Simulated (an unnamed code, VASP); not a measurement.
# Cross-check of ZrO2 (Cubic zirconia) between VASP and the unnamed code

One calculation is typed for both programs; each brings its own data sets. How far apart do they land? The cell is taken from a series of runs on this material, whose earlier steps may have relaxed, scaled, displaced or heated it; both programs get it as it stands.

Main program and level: unnamed code; plane waves, with VASP 6.6.1 beside it; LDA.

## Step 1: The structure

It takes space group I4/mmm (No. 139, tetragonal). The conventional cell has a = 3.543 Å, b = 3.543 Å, c = 5.127 Å, α = 90.00°, β = 90.00°, γ = 90.00°. O has 4 Zr at 2.19 Å nearest. Zr has 8 O at 2.19 Å nearest. Farther neighbours and most contacts between anions are not listed.

Structure file:

```cif
data_structure
_symmetry_space_group_name_H-M 'P 1'
_symmetry_Int_Tables_number 1
_cell_length_a 3.5843
_cell_length_b 3.5843
_cell_length_c 3.5427
_cell_angle_alpha 60.383
_cell_angle_beta 60.383
_cell_angle_gamma 59.234
_cell_volume 32.17
loop_
_atom_site_label
_atom_site_type_symbol
_atom_site_fract_x
_atom_site_fract_y
_atom_site_fract_z
_atom_site_occupancy
O1 O 0.25000 0.25000 0.25000 1
O2 O 0.75000 0.75000 0.75000 1
Zr3 Zr 0.00000 0.00000 0.00000 1
```

## Step 2: unnamed code: zone-centre phonons, LDA

The unnamed code runs on its PAW soft_1 files.

Second derivatives magnify differences that forces hide, and they need a tight electronic threshold.

Input file input.yaml:

```yaml
crystal:
  lattice:
    - [0.0, 2.5050707998, 2.5635016087]
    - [2.5050707998, 0.0, 2.5635016087]
    - [2.5050707998, 2.5050707998, 0.0]
  atoms:
    - { symbol: O, position: [0.25, 0.25, 0.25] }
    - { symbol: O, position: [0.75, 0.75, 0.75] }
    - { symbol: Zr, position: [0.0, 0.0, 0.0] }
kpoints:
  mp_grid: { grid: [8, 8, 8] }
hamiltonian:
  xc: lda
  pseudopotentials: { kind: paw, paw: { folder: soft_1 }, xc_functional: pbe }
scf:
  occupations: { method: fixed }
output:
  eigenvalues: true
phonons:
  method: dfpt
  dielectric: true
  rigid_motions: translations
```

Launch:

```sh
$ dft run input.yaml --threads 4 --pin off --max-ram 10240MiB --backend cpu --events-out ev --progress --plain --runs-dir out
```

Numbers of over 12 decimals in the logs are rounded to 6 here.

Log:

```text
Engine: dft, x86_64-unknown-linux-gnu
Pseudopotentials: kind: paw
Pseudopotential: O, paw, valence charge 6, recommended cutoff 420 eV (normal), soft_1/O.paw
Pseudopotential: Zr, paw, valence charge 12, recommended cutoff 420 eV (normal), soft_1/Zr.paw
Functional definition: SPW92
  exchange = slater_x
  correlation = pw_c
Crystal: 3 atoms, lattice volume = 32.174 Å³
Basis set: ecut = 420 eV, 617 PW (Γ), exchange–correlation on 48×48×48 points (8 copies of the dense FFT grid, shifted against one another)
Bands: 16, of which v1, the nominal top of the filled ones, is band 12 counted from 1 (11 counted from 0)
Symmetry: 16 space group operations
k-points: 260 of 512 (irreducible under 1 space group operation, time reversal used)
Non-local potential: O, projectors of the file, l = 0: 2, l = 1: 2, l = 2: 1
Non-local potential: Zr, projectors of the file, l = 0: 3, l = 1: 2, l = 2: 2, l = 3: 1
PAW form: soft (Blöchl's): semilocal exchange-correlation on the pseudo side does not see the compensation charge
PAW frozen core: O, regenerated for the run's functional, and the local potential with it (the file was generated under x = pbe(κ = 0.804, μ = 0.219515), c = pbe(β = 0.066725))
PAW frozen core: Zr, regenerated for the run's functional, and the local potential with it (the file was generated under x = pbe(κ = 0.804, μ = 0.219515), c = pbe(β = 0.066725))
PAW one-centre angular grid: O, 110 points (default); XC on 64 Gauss nodes
PAW one-centre angular grid: Zr, 590 points (default); XC on 64 Gauss nodes
Initial density: superposition of atomic densities (chi_scale 0.1, normalization cell, long waves kept (reshape's long-wave potential 0.00 eV rms))
Initial wavefunctions: pseudopotential atomic-orbital guess
Functional: x = slater, c = lda
SCF iter   1: F=—  HF=-5193.718009 eV  |F-HF|=—  |Δ(HF+E_count)|=         —  Δρ=5.48e-2  dr2=8.90e-1  ethr=3.10e-3  ⟨swp⟩=4.0  Hψ=18402  notcnv=0  defer=519
preconditioner: auto → none  [insulator: Δε(μ)=3.474 eV  Ē_g=17.494 eV  n_scr=14 (ndim 8)  ℏωp=30.7 eV  f_vac=0.000  ε∞_Penn≈4.1]
SCF iter   2: F=—  HF=-5193.582341 eV  |F-HF|=—  |Δ(HF+E_count)|=   1.36e-1  Δρ=3.53e-2  dr2=2.11e-1  ethr=3.10e-3  ⟨swp⟩=2.9  Hψ=8707  notcnv=0  defer=520
SCF iter   3: F=—  HF=-5193.575750 eV  |F-HF|=—  |Δ(HF+E_count)|=   6.59e-3  Δρ=1.69e-2  dr2=1.04e-1  ethr=8.80e-4  ⟨swp⟩=2.0  Hψ=6643  notcnv=0  defer=520
SCF iter   4: F=—  HF=-5193.558039 eV  |F-HF|=—  |Δ(HF+E_count)|=   1.77e-2  Δρ=2.48e-3  dr2=9.01e-4  ethr=4.35e-4  ⟨swp⟩=2.0  Hψ=6315  notcnv=0  defer=520
SCF iter   5: F=—  HF=-5193.558446 eV  |F-HF|=—  |Δ(HF+E_count)|=   4.06e-4  Δρ=3.10e-4  dr2=1.19e-5  ethr=3.76e-6  ⟨swp⟩=2.0  Hψ=8047  notcnv=0  defer=520
SCF iter   6: F=—  HF=-5193.558450 eV  |F-HF|=—  |Δ(HF+E_count)|=   4.08e-6  Δρ=7.64e-5  dr2=2.56e-6  ethr=4.96e-8  ⟨swp⟩=2.0  Hψ=7039  notcnv=0  defer=45
SCF iter   7: F=—  HF=-5193.558449 eV  |F-HF|=—  |Δ(HF+E_count)|=   5.96e-7  Δρ=1.51e-5  dr2=9.84e-8  ethr=1.07e-8  ⟨swp⟩=2.9  Hψ=7532  notcnv=0  defer=3
SCF iter   8: F=—  HF=-5193.558449 eV  |F-HF|=—  |Δ(HF+E_count)|=   2.74e-8  Δρ=1.56e-6  dr2=9.85e-10  ethr=4.10e-10  ⟨swp⟩=2.9  Hψ=7803  notcnv=0  defer=3
SCF iter   9: F=-5193.558449 eV  HF=-5193.558449 eV  |F-HF|=2.73e-12  |Δ(HF+E_count)|=  2.92e-10  Δρ=1.10e-7  dr2=4.26e-12  ethr=1.00e-12  ⟨swp⟩=8.3  Hψ=24113  notcnv=0
SCF 1 converged in 9 iterations: F = -5193.558449 eV  dr2 = 4.26e-12
  greatest PAW one-centre occupation: 0.994 electrons in one spin orbital (limit 2), on the Zr atom at site 2 (counted from 0), in its partial waves of l = 0
NSCF: frozen V_eff on 3 k-points
DFPT response loops at Γ: preconditioner auto → none (the input reference at scf.mixing.eps_inf says where Resta's filter doesn't serve); β = 0.50; Broyden in place of MSR1
SCF converged after 9 iterations
Free energy (F): -5193.558449 eV
Harris-Foulkes:  -5193.558449 eV  (|F-HF|=2.73e-12)
Internal energy: -5193.558449 eV  (E = F + TS)
E sigma→0 (E₀):  -5193.558449 eV
Fermi energy:    12.228222 eV
--- Per-component energies (eV) ---
  E_band       = -59.188315
  E_kinetic    = 655.146940
  E_local      = -1096.352992  (includes V_loc(G=0)·N_el)
  E_nonlocal   = 184.345307
  E_hartree    = 374.902619
  E_xc         = -296.855745
  E_vxc        = -366.748142  (∫ρ·V_xc dr)
  E_paw        = -3161.724046  (= ΣΔE_a)
  E_vpaw       = -185.386267  (= ΣTr[D̂ρ^β])
  E_aug_tail   = 0.001587  (compensation charges beyond the density's cutoff)
  E_ewald      = -1853.586363
  E_core_change = 0.564243  (= ΣΔE_core)
  E_smearing   = -0.000000  (= −TS)
  E_closure    = 0.000000  (closes the sum)
  Σ components = -5193.558449   (vs F -5193.558449, Δ=0.00e0)
--- Band table (eV; the first three rows and the last of 260) ---
  k-point 0: bands = [... 8 lower, 6.7376, 11.3918, 11.6900, 11.6900, 15.3236, 15.5660, 18.7043, 21.8110]
  k-point 1: bands = [... 8 lower, 7.1663, 11.0812, 11.3364, 11.3841, 15.6533, 15.8584, 19.1707, 21.2602]
  k-point 2: bands = [... 8 lower, 8.2039, 10.4388, 10.7517, 10.8497, 16.1504, 16.2462, 19.0400, 21.1195]
  k-point 259: bands = [... 8 lower, 9.5269, 9.6067, 10.4616, 10.4692, 16.0907, 16.1860, 18.4745, 20.8619]
--- Phonons (Γ-DFPT): 4 representative perturbations + reference, on 260 of 512 k-points (Σ response iterations 12) ---
  k mesh reduced under 1 symmetry operation, with k and −k counted as one. Each operation leaves every solved perturbation unchanged. A smaller set is not considered because the run solves the response to a homogeneous field
  ASR residual: 8.738e-5 → 0.000e0 eV/Å²; symmetrization residual: 1.561e-6 eV/Å²
  ASR residual per site (eV/Å²): 3.32e-5 3.32e-5 8.74e-5
  Γ frequencies (cm⁻¹): 0.00 0.00 0.00 244.75 247.04 247.04 542.84 580.69 580.69
  ε∞ (high-frequency dielectric tensor):
        5.768972     0.000000     0.000000
        0.000000     5.768972     0.000000
        0.000000     0.000000     5.931168
  ε⁰ (static dielectric tensor: ions relaxed, cell fixed):
       40.024409    -0.000000     0.000000
       -0.000000    40.024409     0.000000
        0.000000     0.000000    42.767509
  ε⁰ − ε∞ (ionic part):
       34.255437    -0.000000     0.000000
       -0.000000    34.255437     0.000000
        0.000000     0.000000    36.836340
  softest optical mode at Γ: 244.75 cm⁻¹; the repairs (sum rule, projections) moved no ω² at Γ by more than (0.90 cm⁻¹)²
  Born effective charges Z* (e; rows j = field, columns β = displacement):
    site 0:
        -2.84524    0.00000    0.00000
         0.00000   -2.84524    0.00000
        -0.00000   -0.00000   -2.92307
    site 1:
        -2.84524    0.00000    0.00000
         0.00000   -2.84524   -0.00000
         0.00000   -0.00000   -2.92307
    site 2:
         5.69049    0.00000   -0.00000
         0.00000    5.69049    0.00000
         0.00000    0.00000    5.84613
  Z* charge neutrality: 2.002e-6 e pre-enforcement
  k-mesh period / interband length: 28.7 Å / 1.39 Å = 20.61 at k = (0.0000, 0.0000, 0.0000), direct gap 3.634 eV — 14 or more, which is no proof of convergence
  optical modes at Γ without the LO–TO term, one row a degenerate level:
      ω (cm⁻¹)  modes    IR ((D/Å)²/amu)
        244.75      1            33.2858
        247.04      2            63.0739
        542.84      1             0.0000
        580.69      2             0.0000
  optical modes at Γ + LO–TO along q̂ = [1.0000, 0.0000, 0.0000]:
      ω (cm⁻¹)  modes    IR ((D/Å)²/amu)
        244.75      1            33.2858
        247.04      1            31.5370
[...]
optical modes at Γ + LO–TO along q̂ = [0.0000, 1.0000, 0.0000]:
      ω (cm⁻¹)  modes    IR ((D/Å)²/amu)
[...]
247.04      1            31.5370
        542.84      1             0.0000
        580.69      2             0.0000
        650.71      1            31.5370
  optical modes at Γ + LO–TO along q̂ = [0.0000, 0.0000, 1.0000]:
      ω (cm⁻¹)  modes    IR ((D/Å)²/amu)
        247.04      2            63.0739
        542.84      1             0.0000
        580.69      2             0.0000
        657.21      1            33.2858
```

The job ended after 65 s (4 threads of Intel Xeon at 2.50GHz (Skylake/Cascade Lake), shared host; peak memory 0.77 GiB).

Reading the cycles: dr2 is the Hartree energy of the density residual (eV), the measure of convergence; HF is the Harris–Foulkes estimate of the energy, which meets the free energy F at convergence.

[end of part 1 of 3]

[Lines on the potential files, build, host, timing and source positions are cut from VASP's logs without a mark.]

[Logs are printed without paths, hosts, clocks, repeated set-up lines and the standing remarks that a program may print on its own settings, such as how far it seeks lower states.]

[Hosts, paths, dates, database ids (printed as entryN), source tags and the programs' standing remarks are cut or masked in the printed files.]

[VASP runs that did not converge can be left out without a line of their own.]
